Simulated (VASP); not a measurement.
# Mo3Pt (Pm-3m) in VASP: a series of runs

Runs on Mo3Pt. Level: r2SCAN. Tasks: single point, relaxation of cell and atoms.

Everything below comes from runs of VASP 6.6.1. Logs are shortened: lines on timing, memory, paths and dates and some standing lists are left out, and cuts for length are marked.

### 1 The cell of the first run

Symmetry: Pm-3m, No. 221, cubic system. Conventional cell: a = 3.946 Å, b = 3.946 Å, c = 3.946 Å, α = 90.00°, β = 90.00°, γ = 90.00°. Within 3.7 Å of Mo (site symmetry 4/mmm) lie 8 Mo at 2.79 Å and 4 Pt at 2.79 Å. Pt (site symmetry m-3m) has 12 Mo at 2.79 Å within 3.7 Å.

### 2 Single point, r2SCAN

The input, POSCAR:

```
Mo3Pt
1.0
    3.9458074385      0.0000000000      0.0000000000
    0.0000000000      3.9458074385      0.0000000000
    0.0000000000      0.0000000000      3.9458074385
Mo Pt
3 1
Direct
    0.0000000000      0.5000000000      0.5000000000
    0.5000000000      0.0000000000      0.5000000000
    0.5000000000      0.5000000000      0.0000000000
    0.0000000000      0.0000000000      0.0000000000
```

The input, INCAR.step1:

```
SYSTEM = Mo3Pt
PREC     = Accurate       ! precision mode
ENCUT    = 520            ! plane-wave cutoff, eV
ISMEAR   = -1             ! smearing method
SIGMA    = 0.05           ! smearing width, eV
LREAL    = .FALSE.        ! projectors in reciprocal space
LASPH    = .TRUE.         ! aspherical terms in the spheres
NELM     = 60             ! most SCF steps
NBANDS   = 34             ! bands
GGA      = PE             ! functional
ALGO     = Normal         ! electronic algorithm
EDIFF    = 1E-4           ! SCF threshold, eV
LWAVE    = .TRUE.         ! write WAVECAR
LCHARG   = .FALSE.        ! write CHGCAR
```

The input, INCAR.step2:

```
SYSTEM = Mo3Pt
PREC     = Accurate       ! precision mode
ENCUT    = 520            ! plane-wave cutoff, eV
EDIFF    = 1E-6           ! SCF threshold, eV
ISMEAR   = -1             ! smearing method
SIGMA    = 0.05           ! smearing width, eV
LREAL    = .FALSE.        ! projectors in reciprocal space
LASPH    = .TRUE.         ! aspherical terms in the spheres
NELM     = 60             ! most SCF steps
ALGO     = Normal         ! electronic algorithm
ISIF     = 2              ! what is computed and relaxed
LWAVE    = .FALSE.        ! write WAVECAR
LCHARG   = .FALSE.        ! write CHGCAR
METAGGA  = R2SCAN         ! meta-GGA
LMIXTAU  = .TRUE.       
NBANDS   = 34             ! bands
ISTART   = 1
```

The input, KPOINTS:

```
regular mesh
0
G
  5 5 5
  0 0 0
```

Potentials or basis: VASP PAW PBE potentials, release 64 (Mo_sv, Pt).

Launch:

```
$ cat potpaw_PBE.64/Mo_sv/POTCAR potpaw_PBE.64/Pt/POTCAR > POTCAR
$ cp INCAR.step1 INCAR
$ mpirun -np 1 vasp_std > vasp.out
$ cp INCAR.step2 INCAR
$ mpirun -np 1 vasp_std > vasp.out
```

OUTCAR:

```text
SYSTEM = Mo3Pt
   PREC = Accurate
   ENCUT = 520
   EDIFF = 1E-6
   ISMEAR = -1
   LREAL = .FALSE.
   LASPH = .TRUE.
   NELM = 60
   ISIF = 2
   METAGGA = R2SCAN
   ISTART = 1

 ion  position               nearest neighbor table
   1  0.000  0.500  0.500-   2 2.79   3 2.79   4 2.79   3 2.79   4 2.79   2 2.79   4 2.79   4 2.79
                             2 2.79   3 2.79   3 2.79   2 2.79
   2  0.500  0.000  0.500-   1 2.79   3 2.79   4 2.79   3 2.79   4 2.79   1 2.79   3 2.79   3 2.79
                             1 2.79   4 2.79   4 2.79   1 2.79
   3  0.500  0.500  0.000-   1 2.79   2 2.79   4 2.79   1 2.79   2 2.79   2 2.79   4 2.79   2 2.79
                             1 2.79   4 2.79   1 2.79   4 2.79
   4  0.000  0.000  0.000-   1 2.79   2 2.79   3 2.79   1 2.79   2 2.79   1 2.79   3 2.79   1 2.79
                             2 2.79   3 2.79   2 2.79   3 2.79

  LATTYP: Found a simple cubic cell.
 ALAT       =     3.9458074385

  Lattice vectors:

 A1 = (   3.9458074385,   0.0000000000,   0.0000000000)
 A2 = (   0.0000000000,   3.9458074385,   0.0000000000)
 A3 = (   0.0000000000,   0.0000000000,   3.9458074385)

Analysis of symmetry for initial positions (statically):
=====================================================================
 Subroutine PRICEL returns:
 Original cell was already a primitive cell.

 Routine SETGRP: Setting up the symmetry group for a
 simple cubic supercell.

 Subroutine GETGRP returns: Found 48 space group operations
 (whereof 48 operations were pure point group operations)
 out of a pool of 48 trial point group operations.

The static configuration has the point symmetry O_h .

Analysis of symmetry for dynamics (positions and initial velocities):
=====================================================================
 Subroutine PRICEL returns:
 Original cell was already a primitive cell.

 Routine SETGRP: Setting up the symmetry group for a
 simple cubic supercell.

 Subroutine GETGRP returns: Found 48 space group operations
 (whereof 48 operations were pure point group operations)
 out of a pool of 48 trial point group operations.

The dynamic configuration has the point symmetry O_h .

 Subroutine INISYM returns: Found 48 space group operations
 (whereof 48 operations are pure point group operations),
 and found     1 'primitive' translations

----------------------------------------------------------------------------------------

                                     Primitive cell

  volume of cell :      61.4338

  direct lattice vectors                    reciprocal lattice vectors
     3.945807439  0.000000000  0.000000000     0.253433553  0.000000000  0.000000000
     0.000000000  3.945807439  0.000000000     0.000000000  0.253433553  0.000000000
     0.000000000  0.000000000  3.945807439     0.000000000  0.000000000  0.253433553

  length of vectors
     3.945807439  3.945807439  3.945807439     0.253433553  0.253433553  0.253433553

  position of ions in fractional coordinates (direct lattice)
     0.000000000  0.500000000  0.500000000
     0.500000000  0.000000000  0.500000000
     0.500000000  0.500000000  0.000000000
     0.000000000  0.000000000  0.000000000

  ion indices of the primitive-cell ions
   primitive index   ion index
                 1           1
                 2           2
                 3           3
                 4           4

----------------------------------------------------------------------------------------

 KPOINTS: regular mesh

Automatic generation of k-mesh.
 Grid dimensions read from file:
 generate k-points for:    5    5    5

 Generating k-lattice:

  Cartesian coordinates                     Fractional coordinates (reciprocal lattice)
     0.050686711  0.000000000  0.000000000     0.200000000  0.000000000  0.000000000
     0.000000000  0.050686711  0.000000000     0.000000000  0.200000000  0.000000000
     0.000000000  0.000000000  0.050686711     0.000000000  0.000000000  0.200000000

  Length of vectors
     0.050686711  0.050686711  0.050686711

  Shift w.r.t. Gamma in fractional coordinates (k-lattice)
     0.000000000  0.000000000  0.000000000

 Subroutine IBZKPT returns following result:
 ===========================================

 Found     10 irreducible k-points:

 Following reciprocal coordinates:
            Coordinates               Weight
  0.000000  0.000000  0.000000      1.000000
  0.200000  0.000000  0.000000      6.000000
  0.400000  0.000000  0.000000      6.000000
  0.200000  0.200000  0.000000     12.000000
  0.400000  0.200000  0.000000     24.000000
  0.400000  0.400000  0.000000     12.000000
  0.200000  0.200000  0.200000      8.000000
  0.400000  0.200000  0.200000     24.000000
  0.400000  0.400000  0.200000     24.000000
  0.400000  0.400000  0.400000      8.000000
   k-points           NKPTS =     10   k-points in BZ     NKDIM =     10   number of bands    NBANDS=     34
   number of dos      NEDOS =    301   number of ions     NIONS =      4
   total plane-waves  NPLWV =  27000
   dimension x,y,z NGX =    30 NGY =   30 NGZ =   30
   dimension x,y,z NGXF=    60 NGYF=   60 NGZF=   60
   ions per type =               3   1
   NGX,Y,Z   is equivalent  to a cutoff of  12.64, 12.64, 12.64 a.u.
   NGXF,Y,Z  is equivalent  to a cutoff of  25.28, 25.28, 25.28 a.u.
 SYSTEM =  Mo3Pt
   PREC   = accura    normal or accurate (medium, high low for compatibility)
   ISTART =      1    job   : 0-new  1-cont  2-samecut
   ICHARG =      0    charge: 1-file 2-atom 10-const
   ISPIN  =      1    spin polarized calculation?
   LNONCOLLINEAR =      F non collinear calculations
   LSORBIT =      F    spin-orbit coupling
   LASPH  =      T    aspherical Exc in radial PAW
   ENCUT  =  520.0 eV  38.22 Ry    6.18 a.u.   7.34  7.34  7.34*2*pi/ulx,y,z
   NELM   =     60;   NELMIN=  2; NELMDL=  0     # of ELM steps
   EDIFF  = 0.1E-05   stopping-criterion for ELM
   LREAL  =      F    real-space projection
   EDIFFG = 0.1E-04   stopping-criterion for IOM
   NSW    =      0    number of steps for IOM
   IBRION =     -1    ionic relax: 0-MD 1-quasi-New 2-CG
   NFREE  =      0    steps in history (QN), initial steepest desc. (CG)
   ISIF   =      2    stress and relaxation
   ISYM   =      2    0-nonsym 1-usesym 2-fastsym
   POTIM  = 0.5000    time-step for ionic-motion
   TEBEG  =    0.0;   TEEND  =   0.0 temperature during run
   PSTRESS=    0.0 pullay stress
   NELECT =      52.0000    total number of electrons
   NUPDOWN=      -1.0000    fix difference up-down
   EMIN   =  10.00;   EMAX   =-10.00  energy-range for DOS
   EFERMI =   0.00;   METHOD = LEGACY
   ISMEAR =    -1;   SIGMA  =   0.05  broadening in eV -4-tet -1-fermi 0-gaus
   EFERMI_NEDOS =   21; number of points for ismear=-14 and -15
   IALGO  =     38    algorithm
   IMIX   =      4    mixing-type and parameters
     AMIX     =   0.40;   BMIX     =  1.00
     AMIX_MAG =   1.60;   BMIX_MAG =  1.00
  volume/ion in A,a.u.               =      15.36       103.64
  Fermi-wavevector in a.u.,A,eV,Ry     =   1.548603  2.926435 32.629095  2.398171
  Thomas-Fermi vector in A             =   2.653530
   LORBIT       =      0    0 simple, 1 ext, 2 COOP (PROOUT), +10 PAW based schemes
   METAGGA = R2SCAN    functional components
   LHFCALC =     F    Hartree Fock is set to
   AEXX    =    0.0000 exact exchange contribution
   IVDW    =     0    specifies the selected vdW correction
   LEPSILON=     F    determine dielectric tensor
   LRPA    =     F    only Hartree local field effects (RPA)
 non-spin polarized calculation
  energy-cutoff  :      520.00
  volume of cell :       61.43
 maximum number of plane-waves:      1671
 NGX is ok and might be reduce to    30
   NGX = 15   NGY = 15   NGZ = 15

 number of electron      52.0000011 magnetization

 Free energy of the ion-electron system (eV)
  ---------------------------------------------------
  ext. energy  EPLUGINS =         0.00000000
  ---------------------------------------------------
  free energy    TOTEN  =      -130.08436064 eV

  energy without entropy =     -130.06158793  energy(sigma->0) =     -130.07297429

 E-fermi :  12.0466     XC(G=0): -14.7042

 val. band max:       12.0019853107   @ k =   0.4000   0.4000   0.4000
 cond. band min:      12.2005911935   @ k =   0.4000   0.4000   0.2000
 fundamental gap:      0.1986058828
 Fermi energy:        12.0465565985

 k-point     1 :       0.0000    0.0000    0.0000
  band No.  band energies     occupation
      1     -50.6942      2.00000
      2     -50.4032      2.00000
      3     -50.4032      2.00000
      4     -24.4403      2.00000
      5     -24.4403      2.00000
      6     -24.4403      2.00000
[... 26 lines left out ...]
     33      16.3436      0.00000
     34      16.9648      0.00000

 k-point     2 :       0.2000    0.0000    0.0000
  band No.  band energies     occupation
      1     -50.6698      2.00000
      2     -50.4276      2.00000
      3     -50.4028      2.00000
      4     -24.3866      2.00000
      5     -24.3866      2.00000
      6     -24.3560      2.00000
[... 26 lines left out ...]
     33      15.7521      0.00000
     34      16.9673      0.00000

 k-point     3 :       0.4000    0.0000    0.0000
  band No.  band energies     occupation
      1     -50.6128      2.00000
      2     -50.4846      2.00000
      3     -50.4023      2.00000
      4     -24.2738      2.00000
      5     -24.2738      2.00000
      6     -24.1315      2.00000
[... 26 lines left out ...]
     33      15.3229      0.00000
     34      16.9713      0.00000

 k-point     4 :       0.2000    0.2000    0.0000
  band No.  band energies     occupation
      1     -50.6472      2.00000
      2     -50.4365      2.00000
      3     -50.4161      2.00000
      4     -24.4227      2.00000
      5     -24.3306      2.00000
      6     -24.2135      2.00000
[... 26 lines left out ...]
     33      16.1333      0.00000
     34      16.9086      0.00000

 k-point     5 :       0.4000    0.2000    0.0000
  band No.  band energies     occupation
      1     -50.5938      2.00000
      2     -50.4846      2.00000
      3     -50.4206      2.00000
      4     -24.3371      2.00000
      5     -24.2093      2.00000
      6     -24.1480      2.00000
[... 26 lines left out ...]
     33      15.7723      0.00000
     34      15.8570      0.00000

 k-point     6 :       0.4000    0.4000    0.0000
  band No.  band energies     occupation
      1     -50.5468      2.00000
      2     -50.4898      2.00000
      3     -50.4613      2.00000
      4     -24.3789      2.00000
      5     -24.2871      2.00000
      6     -24.0526      2.00000
[... 26 lines left out ...]
     33      15.7986      0.00000
     34      16.7891      0.00000

 k-point     7 :       0.2000    0.2000    0.2000
  band No.  band energies     occupation
      1     -50.6268      2.00000
      2     -50.4362      2.00000
      3     -50.4362      2.00000
      4     -24.4909      2.00000
      5     -24.1968      2.00000
      6     -24.1968      2.00000
[... 26 lines left out ...]
     33      16.5932      0.00000
     34      17.8460      0.00000

 k-point     8 :       0.4000    0.2000    0.2000
  band No.  band energies     occupation
      1     -50.5780      2.00000
      2     -50.4845      2.00000
      3     -50.4357      2.00000
      4     -24.4564      2.00000
      5     -24.1969      2.00000
      6     -24.1693      2.00000
[... 26 lines left out ...]
     33      15.5053      0.00000
     34      16.0645      0.00000

 k-point     9 :       0.4000    0.4000    0.2000
  band No.  band energies     occupation
      1     -50.5383      2.00000
      2     -50.4895      2.00000
      3     -50.4690      2.00000
      4     -24.5198      2.00000
      5     -24.3417      2.00000
      6     -24.1809      2.00000
[... 26 lines left out ...]
     33      15.5097      0.00000
     34      16.6354      0.00000

 k-point    10 :       0.4000    0.4000    0.4000
  band No.  band energies     occupation
      1     -50.5170      2.00000
      2     -50.4891      2.00000
      3     -50.4891      2.00000
      4     -24.6886      2.00000
      5     -24.3425      2.00000
      6     -24.3329      2.00000
[... 26 lines left out ...]
     33      16.3078      0.00000
     34      16.3832      0.00000

------------------------ aborting loop because EDIFF is reached ----------------------------------------

  FORCE on cell =-STRESS in cart. coord.  units (eV):
  Direction    XX          YY          ZZ          XY          YZ          ZX
  --------------------------------------------------------------------------------------
  -------------------------------------------------------------------------------------
  Total        0.3827398      0.3827398      0.3827398     -0.0000000     -0.0000000      0.0000000
  in kB        9.9817462      9.9817462      9.9817462     -0.0000000     -0.0000000      0.0000000
  external PRESSURE =       9.9817462 kB  Pullay stress =       0.0000000 kB

 VOLUME and BASIS-vectors are now :
 -----------------------------------------------------------------------------
  energy-cutoff  :      520.00
  volume of cell :       61.43
      direct lattice vectors                 reciprocal lattice vectors
     3.945807439  0.000000000  0.000000000     0.253433553  0.000000000  0.000000000
     0.000000000  3.945807439  0.000000000     0.000000000  0.253433553  0.000000000
     0.000000000  0.000000000  3.945807439     0.000000000  0.000000000  0.253433553

 POSITION                                       TOTAL-FORCE (eV/Angst)
 -----------------------------------------------------------------------------------
      0.00000      1.97290      1.97290         0.000000      0.000000      0.000000
      1.97290      0.00000      1.97290         0.000000      0.000000      0.000000
      1.97290      1.97290      0.00000         0.000000      0.000000      0.000000
      0.00000      0.00000      0.00000         0.000000      0.000000      0.000000
 -----------------------------------------------------------------------------------
    total drift:                                0.000000      0.000000     -0.000000

  FREE ENERGIE OF THE ION-ELECTRON SYSTEM (eV)
  ---------------------------------------------------
  free  energy   TOTEN  =      -130.0843606409 eV

  energy  without entropy=     -130.0615879313  energy(sigma->0) =     -130.07297429
```

Run time: 3.2 min. Hardware: 1 thread of Intel Xeon 8259CL, shared host; peak memory 0.18 GiB.

What came out:

| Property | Result |
| --- | --- |
| Free energy | -130.0844 eV |
| Pressure | 1.0 GPa |
| Band gap on the k mesh | zero (bands 26 and 27 overlap by 3.54 eV) |

Levels at points of the mesh, in eV from the Fermi level:
```tsv
k point	band 22	band 23	band 24	band 25	band 26	band 27	band 28	band 29
(0.00, 0.00, 0.00)	-1.89	0.43	0.43	3.09	3.09	3.09	3.49	3.49
```

Caveat: the PAW data sets were made with another functional, which shifts forces and pressure a little; spin-orbit coupling is left out, which moves the levels of the heavy elements.

### 3 Relaxation of cell and atoms, r2SCAN

This run uses another cell than the first one, of 15.69 Å³/atom.

The input, POSCAR:

```
Mo3Pt
1.0
    3.9739840000      0.0000000000      0.0000000000
    0.0000000000      3.9739840000      0.0000000000
    0.0000000000      0.0000000000      3.9739840000
Mo Pt
3 1
Direct
    0.0000000000      0.5000000000      0.5000000000
    0.5000000000      0.0000000000      0.5000000000
    0.5000000000      0.5000000000      0.0000000000
    0.0000000000      0.0000000000      0.0000000000
```

The input, INCAR.step1:

```
PREC = Accurate ; ENCUT = 600
ISMEAR = -1 ; SIGMA = 0.05
LREAL = F ; LASPH = T
NELM = 80 ; GGA = PE
ALGO = Normal ; EDIFF = 1E-4
LWAVE = T ; LCHARG = F
```

The input, INCAR.step2:

```
PREC = Accurate ; ENCUT = 600
EDIFF = 1E-7 ; ISMEAR = -1
SIGMA = 0.05 ; LREAL = F
LASPH = T ; NELM = 80
ALGO = Normal ; ISIF = 3
LWAVE = F ; LCHARG = F
METAGGA = R2SCAN ; LMIXTAU = T
IBRION = 2 ; NSW = 80
EDIFFG = -0.02 ; ISTART = 1
```

The input, KPOINTS:

```
regular mesh
0
Gamma
  5 5 5
```

Potentials or basis: VASP PAW PBE potentials, release 64 (Mo_sv, Pt).

Launch:

```
$ cat potpaw_PBE.64/Mo_sv/POTCAR potpaw_PBE.64/Pt/POTCAR > POTCAR
$ cp INCAR.step1 INCAR
$ mpirun -np 1 vasp_std > vasp.out
$ cp INCAR.step2 INCAR
$ mpirun -np 1 vasp_std > vasp.out
```

Run time: 7.1 min. Hardware: 1 thread of Intel Xeon 8259CL, shared host; peak memory 0.21 GiB.

Results (log left out):

* Free energy: -130.0788 eV
* Relaxed volume: 15.42 Å³/atom
* Relaxed cell: a = 3.951 Å, b = 3.951 Å, c = 3.951 Å, α = 90.00°, β = 90.00°, γ = 90.00°
* Space group after relaxing (to 0.1 Å): Pm-3m (No. 221)
* Energy gained by relaxing: 4.3 meV/atom
* Ionic steps: 3
* Pressure after relaxing: -0.1 GPa
* Band gap on the k mesh: zero (bands 26 and 27 overlap by 3.52 eV)

The path:
```
step  energy change (eV)  largest force (eV/Å)  pressure (GPa)  volume (Å³)
   1              0.0000                0.0000           -4.84        62.76
   2              0.1322                0.0000           16.22        58.55
   3             -0.0171                0.0000           -0.09        61.67
```

Final structure:
```
CELL_PARAMETERS angstrom
3.95082 0.00000 0.00000
0.00000 3.95082 0.00000
0.00000 0.00000 3.95082
ATOMIC_POSITIONS crystal
Mo 0.00000 0.50000 0.50000
Mo 0.50000 0.00000 0.50000
Mo 0.50000 0.50000 0.00000
Pt 0.00000 0.00000 0.00000
```

Levels at points of the mesh, in eV from the Fermi level:
```
           k point  band 22  band 23  band 24  band 25  band 26  band 27  band 28  band 29
(0.00, 0.00, 0.00)    -1.88     0.42     0.42     3.08     3.08     3.08     3.48     3.48
```

Caveat: the PAW data sets were made with another functional, which shifts forces and pressure a little; spin-orbit coupling is left out, which moves the levels of the heavy elements.
